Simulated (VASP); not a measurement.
# W2Se3S in VASP: single point with PBEsol

Aim: the single point of W2Se3S with PBEsol.

Everything below comes from runs of VASP 6.6.1. Logs are shortened: lines on timing, memory, paths and dates and some standing lists are left out, and cuts for length are marked.

### 1 The cell of the first run

The cell holds a slab with vacuum, 12 atoms: a = 3.237 Å, b = 3.237 Å, c = 35.619 Å, α = 90.00°, β = 90.00°, γ = 120.00°.

### 2 Single point, PBEsol

INCAR reads:

```
SYSTEM = W2Se3S
ALGO = Normal
EDIFF = 1E-6
ENCUT = 500
GGA = PS
GGA_COMPAT = .False.
ISIF = 2
ISMEAR = -1
LASPH = .True.
LCHARG = .False.
LREAL = .False.
LWAVE = .False.
NBANDS = 64
NELM = 120
PREC = Accurate
SIGMA = 0.03
```

KPOINTS reads:

```
k-points
0
Gamma
  9 9 1
  0 0 0
```

POSCAR reads:

```
W2Se3S
1.0
    3.2374489297      0.0000000000      0.0000000000
   -1.6187244649      2.8037130166      0.0000000000
    0.0000000000      0.0000000000     35.6188263057
W Se S
4 6 2
Direct
    0.3333333333      0.6666666667      0.1026460109
    0.3333333333      0.6666666667      0.4649857001
    0.6666666667      0.3333333333      0.2838421491
    0.6666666667      0.3333333333      0.6514419284
    0.3333333333      0.6666666667      0.6987550167
    0.6666666667      0.3333333333      0.0553309346
    0.6666666667      0.3333333333      0.4176291529
    0.6666666667      0.3333333333      0.1500105669
    0.6666666667      0.3333333333      0.5123616583
    0.3333333333      0.6666666667      0.6040613077
    0.3333333333      0.6666666667      0.3269606961
    0.3333333333      0.6666666667      0.2407218783
```

Potentials or basis: VASP PAW PBE potentials, release 64 (W_sv, Se, S).

The run is started by

```console
cat potpaw_PBE.64/W_sv/POTCAR potpaw_PBE.64/Se/POTCAR potpaw_PBE.64/S/POTCAR > POTCAR
mpirun -np 1 vasp_std > vasp.out
```

OUTCAR:

```text
SYSTEM = W2Se3S
   EDIFF = 1E-6
   ENCUT = 500
   GGA = PS
   ISIF = 2
   ISMEAR = -1
   LASPH = .True.
   LREAL = .False.
   NELM = 120
   PREC = Accurate

 ion  position               nearest neighbor table
   1  0.333  0.667  0.103-   6 2.52   6 2.52   6 2.52   8 2.52   8 2.52   8 2.52
   2  0.333  0.667  0.465-   7 2.52   7 2.52   7 2.52   9 2.52   9 2.52   9 2.52
   3  0.667  0.333  0.284-  11 2.42  11 2.42  11 2.42  12 2.42  12 2.42  12 2.42
   4  0.667  0.333  0.651-   5 2.52   5 2.52   5 2.52  10 2.52  10 2.52  10 2.52
   5  0.333  0.667  0.699-   4 2.52   4 2.52   4 2.52
   6  0.667  0.333  0.055-   1 2.52   1 2.52   1 2.52
   7  0.667  0.333  0.418-   2 2.52   2 2.52   2 2.52
   8  0.667  0.333  0.150-   1 2.52   1 2.52   1 2.52
   9  0.667  0.333  0.512-   2 2.52   2 2.52   2 2.52
  10  0.333  0.667  0.604-   4 2.52   4 2.52   4 2.52
  11  0.333  0.667  0.327-   3 2.42   3 2.42   3 2.42
  12  0.333  0.667  0.241-   3 2.42   3 2.42   3 2.42

  LATTYP: Found a hexagonal cell.
 ALAT       =     3.2374489297
 C/A-ratio  =    11.0021276255

  Lattice vectors:

 A1 = (   3.2374489297,   0.0000000000,   0.0000000000)
 A2 = (  -1.6187244649,   2.8037130166,   0.0000000000)
 A3 = (   0.0000000000,   0.0000000000,  35.6188263057)

Analysis of symmetry for initial positions (statically):
=====================================================================
 Subroutine PRICEL returns:
 Original cell was already a primitive cell.

 Routine SETGRP: Setting up the symmetry group for a
 hexagonal supercell.

 Subroutine GETGRP returns: Found  6 space group operations
 (whereof  6 operations were pure point group operations)
 out of a pool of 24 trial point group operations.

The static configuration has the point symmetry C_3v.

Analysis of symmetry for dynamics (positions and initial velocities):
=====================================================================
 Subroutine PRICEL returns:
 Original cell was already a primitive cell.

 Routine SETGRP: Setting up the symmetry group for a
 hexagonal supercell.

 Subroutine GETGRP returns: Found  6 space group operations
 (whereof  6 operations were pure point group operations)
 out of a pool of 24 trial point group operations.

The dynamic configuration has the point symmetry C_3v.

 Subroutine INISYM returns: Found  6 space group operations
 (whereof  6 operations are pure point group operations),
 and found     1 'primitive' translations

----------------------------------------------------------------------------------------

                                     Primitive cell

  volume of cell :     323.3077

  direct lattice vectors                    reciprocal lattice vectors
     3.237448930  0.000000000  0.000000000     0.308885181  0.178334943  0.000000000
    -1.618724465  2.803713017  0.000000000     0.000000000  0.356669885  0.000000000
     0.000000000  0.000000000 35.618826306     0.000000000  0.000000000  0.028075041

  length of vectors
     3.237448930  3.237448930 35.618826306     0.356669885  0.356669885  0.028075041

  position of ions in fractional coordinates (direct lattice)
     0.333333333  0.666666667  0.102646011
     0.333333333  0.666666667  0.464985700
     0.666666667  0.333333333  0.283842149
     0.666666667  0.333333333  0.651441928
     0.333333333  0.666666667  0.698755017
     0.666666667  0.333333333  0.055330935
     0.666666667  0.333333333  0.417629153
     0.666666667  0.333333333  0.150010567
     0.666666667  0.333333333  0.512361658
     0.333333333  0.666666667  0.604061308
     0.333333333  0.666666667  0.326960696
     0.333333333  0.666666667  0.240721878

  ion indices of the primitive-cell ions
   primitive index   ion index
                 1           1
                 2           2
                 3           3
                 4           4
                 5           5
                 6           6
                 7           7
                 8           8
                 9           9
                10          10
                11          11
                12          12

----------------------------------------------------------------------------------------

 KPOINTS: k-points

Automatic generation of k-mesh.
 Grid dimensions read from file:
 generate k-points for:    9    9    1

 Generating k-lattice:

  Cartesian coordinates                     Fractional coordinates (reciprocal lattice)
     0.034320576  0.019814994  0.000000000     0.111111111  0.000000000  0.000000000
     0.000000000  0.039629987  0.000000000     0.000000000  0.111111111  0.000000000
     0.000000000  0.000000000  0.028075041     0.000000000  0.000000000  1.000000000

  Length of vectors
     0.039629987  0.039629987  0.028075041

  Shift w.r.t. Gamma in fractional coordinates (k-lattice)
     0.000000000  0.000000000  0.000000000

 Subroutine IBZKPT returns following result:
 ===========================================

 Found     12 irreducible k-points:

 Following reciprocal coordinates:
            Coordinates               Weight
  0.000000  0.000000  0.000000      1.000000
  0.111111  0.000000  0.000000      6.000000
  0.222222 -0.000000  0.000000      6.000000
  0.333333  0.000000  0.000000      6.000000
  0.444444 -0.000000  0.000000      6.000000
  0.111111  0.111111  0.000000      6.000000
  0.222222  0.111111  0.000000     12.000000
  0.333333  0.111111  0.000000     12.000000
  0.444444  0.111111  0.000000      6.000000
  0.222222  0.222222  0.000000      6.000000
  0.333333  0.222222  0.000000     12.000000
  0.333333  0.333333  0.000000      2.000000
   k-points           NKPTS =     12   k-points in BZ     NKDIM =     12   number of bands    NBANDS=     64
   number of dos      NEDOS =    301   number of ions     NIONS =     12
   total plane-waves  NPLWV = 155520
   dimension x,y,z NGX =    24 NGY =   24 NGZ =  270
   dimension x,y,z NGXF=    48 NGYF=   48 NGZF=  540
   ions per type =               4   6   2
   NGX,Y,Z   is equivalent  to a cutoff of  12.32, 12.32, 12.60 a.u.
   NGXF,Y,Z  is equivalent  to a cutoff of  24.65, 24.65, 25.20 a.u.
 SYSTEM =  W2Se3S
   PREC   = accura    normal or accurate (medium, high low for compatibility)
   ISTART =      0    job   : 0-new  1-cont  2-samecut
   ICHARG =      2    charge: 1-file 2-atom 10-const
   ISPIN  =      1    spin polarized calculation?
   LNONCOLLINEAR =      F non collinear calculations
   LSORBIT =      F    spin-orbit coupling
   LASPH  =      T    aspherical Exc in radial PAW
   ENCUT  =  500.0 eV  36.75 Ry    6.06 a.u.   5.90  5.90 64.94*2*pi/ulx,y,z
   NELM   =    120;   NELMIN=  2; NELMDL= -5     # of ELM steps
   EDIFF  = 0.1E-05   stopping-criterion for ELM
   LREAL  =      F    real-space projection
   EDIFFG = 0.1E-04   stopping-criterion for IOM
   NSW    =      0    number of steps for IOM
   IBRION =     -1    ionic relax: 0-MD 1-quasi-New 2-CG
   NFREE  =      0    steps in history (QN), initial steepest desc. (CG)
   ISIF   =      2    stress and relaxation
   ISYM   =      2    0-nonsym 1-usesym 2-fastsym
   POTIM  = 0.5000    time-step for ionic-motion
   TEBEG  =    0.0;   TEEND  =   0.0 temperature during run
   PSTRESS=    0.0 pullay stress
   NELECT =     104.0000    total number of electrons
   NUPDOWN=      -1.0000    fix difference up-down
   EMIN   =  10.00;   EMAX   =-10.00  energy-range for DOS
   EFERMI =   0.00;   METHOD = LEGACY
   ISMEAR =    -1;   SIGMA  =   0.03  broadening in eV -4-tet -1-fermi 0-gaus
   EFERMI_NEDOS =   21; number of points for ismear=-14 and -15
   IALGO  =     38    algorithm
   IMIX   =      4    mixing-type and parameters
     AMIX     =   0.40;   BMIX     =  1.00
     AMIX_MAG =   1.60;   BMIX_MAG =  1.00
  volume/ion in A,a.u.               =      26.94       181.82
  Fermi-wavevector in a.u.,A,eV,Ry     =   1.121710  2.119724 17.119303  1.258233
  Thomas-Fermi vector in A             =   2.258365
   LORBIT       =      0    0 simple, 1 ext, 2 COOP (PROOUT), +10 PAW based schemes
   GGA     = PS    functional components
   LHFCALC =     F    Hartree Fock is set to
   AEXX    =    0.0000 exact exchange contribution
   IVDW    =     0    specifies the selected vdW correction
   LEPSILON=     F    determine dielectric tensor
   LRPA    =     F    only Hartree local field effects (RPA)
 non-spin polarized calculation
  energy-cutoff  :      500.00
  volume of cell :      323.31
 maximum number of plane-waves:      8262
 NGX is ok and might be reduce to    24
   NGX = 11   NGY = 11   NGZ =129

 number of electron     104.0000015 magnetization

 Free energy of the ion-electron system (eV)
  ---------------------------------------------------
  ext. energy  EPLUGINS =         0.00000000
  ---------------------------------------------------
  free energy    TOTEN  =       -94.95057314 eV

  energy without entropy =      -94.95057307  energy(sigma->0) =      -94.95057311

 E-fermi :   3.5834     XC(G=0):  -8.2518

 val. band max:        3.1833562165   @ k =   0.0000   0.0000   0.0000
 cond. band min:       3.9828406635   @ k =   0.3333   0.3333   0.0000
 fundamental gap:      0.7994844469
 Fermi energy:         3.5833517428

 k-point     1 :       0.0000    0.0000    0.0000
  band No.  band energies     occupation
      1     -71.5531      2.00000
      2     -70.7965      2.00000
      3     -70.7951      2.00000
      4     -70.7939      2.00000
      5     -35.7621      2.00000
      6     -35.6667      2.00000
[... 56 lines left out ...]
     63       6.3956      0.00000
     64       6.4036      0.00000

 k-point     2 :       0.1111    0.0000    0.0000
  band No.  band energies     occupation
      1     -71.5516      2.00000
      2     -70.7949      2.00000
      3     -70.7936      2.00000
      4     -70.7923      2.00000
      5     -35.7561      2.00000
      6     -35.7004      2.00000
[... 56 lines left out ...]
     63       6.1217      0.00000
     64       6.1889      0.00000

 k-point     3 :       0.2222   -0.0000    0.0000
  band No.  band energies     occupation
      1     -71.5477      2.00000
      2     -70.7910      2.00000
      3     -70.7897      2.00000
      4     -70.7884      2.00000
      5     -35.7848      2.00000
      6     -35.7409      2.00000
[... 592 lines left out ...]
     63       6.4759      0.00000
     64       6.4987      0.00000

 k-point    12 :       0.3333    0.3333    0.0000
  band No.  band energies     occupation
      1     -71.5383      2.00000
      2     -70.7817      2.00000
      3     -70.7803      2.00000
      4     -70.7790      2.00000
      5     -35.8790      2.00000
      6     -35.8480      2.00000
[... 56 lines left out ...]
     63       6.7179      0.00000
     64       6.7420      0.00000

------------------------ aborting loop because EDIFF is reached ----------------------------------------

  FORCE on cell =-STRESS in cart. coord.  units (eV):
  Direction    XX          YY          ZZ          XY          YZ          ZX
  --------------------------------------------------------------------------------------
  -------------------------------------------------------------------------------------
  Total        0.4739536      0.4739536      0.6229066     -0.0000000      0.0000000      0.0000000
  in kB        2.3487151      2.3487151      3.0868635     -0.0000000      0.0000000      0.0000000
  external PRESSURE =       2.5947645 kB  Pullay stress =       0.0000000 kB

 VOLUME and BASIS-vectors are now :
 -----------------------------------------------------------------------------
  energy-cutoff  :      500.00
  volume of cell :      323.31
      direct lattice vectors                 reciprocal lattice vectors
     3.237448930  0.000000000  0.000000000     0.308885181  0.178334943  0.000000000
    -1.618724465  2.803713017  0.000000000     0.000000000  0.356669885  0.000000000
     0.000000000  0.000000000 35.618826306     0.000000000  0.000000000  0.028075041

 POSITION                                       TOTAL-FORCE (eV/Angst)
 -----------------------------------------------------------------------------------
     -0.00000      1.86914      3.65613         0.000000     -0.000000      0.000096
     -0.00000      1.86914     16.56224         0.000000      0.000000      0.001332
      1.61872      0.93457     10.11012         0.000000      0.000000     -0.001226
      1.61872      0.93457     23.20360        -0.000000      0.000000     -0.000285
     -0.00000      1.86914     24.88883        -0.000000     -0.000000      0.061607
      1.61872      0.93457      1.97082        -0.000000      0.000000     -0.061587
      1.61872      0.93457     14.87546         0.000000      0.000000     -0.060649
      1.61872      0.93457      5.34320        -0.000000      0.000000      0.061430
      1.61872      0.93457     18.24972        -0.000000     -0.000000      0.060493
     -0.00000      1.86914     21.51595         0.000000      0.000000     -0.061485
     -0.00000      1.86914     11.64596        -0.000000     -0.000000      0.021735
     -0.00000      1.86914      8.57423        -0.000000      0.000000     -0.021460
 -----------------------------------------------------------------------------------
    total drift:                                0.000000     -0.000000     -0.000148

  FREE ENERGIE OF THE ION-ELECTRON SYSTEM (eV)
  ---------------------------------------------------
  free  energy   TOTEN  =       -94.9505731436 eV

  energy  without entropy=      -94.9505730722  energy(sigma->0) =      -94.95057311
```

It took 14 min on 1 thread of Oxide Virtual Turin-like, shared host; peak memory 0.46 GiB.

Results:

| Quantity | Value |
| --- | --- |
| Free energy | -94.9506 eV |
| Largest force | 0.062 eV/Å |
| Band gap on the k mesh | 0.80 eV (least direct gap 0.83 eV) |

Forces in eV/Å, atoms in the order of the input:
```
W    0.000  0.000  0.000
W    0.000  0.000  0.001
W    0.000  0.000 -0.001
W    0.000  0.000  0.000
Se   0.000  0.000  0.062
Se   0.000  0.000 -0.062
Se   0.000  0.000 -0.061
Se   0.000  0.000  0.061
Se   0.000  0.000  0.060
Se   0.000  0.000 -0.061
S    0.000  0.000  0.022
S    0.000  0.000 -0.021
```

Caveat: there is no dipole correction, which matters where the two faces differ; the PAW data sets were made with another functional, which shifts forces and pressure a little; spin-orbit coupling is left out, which moves the levels of the heavy elements.
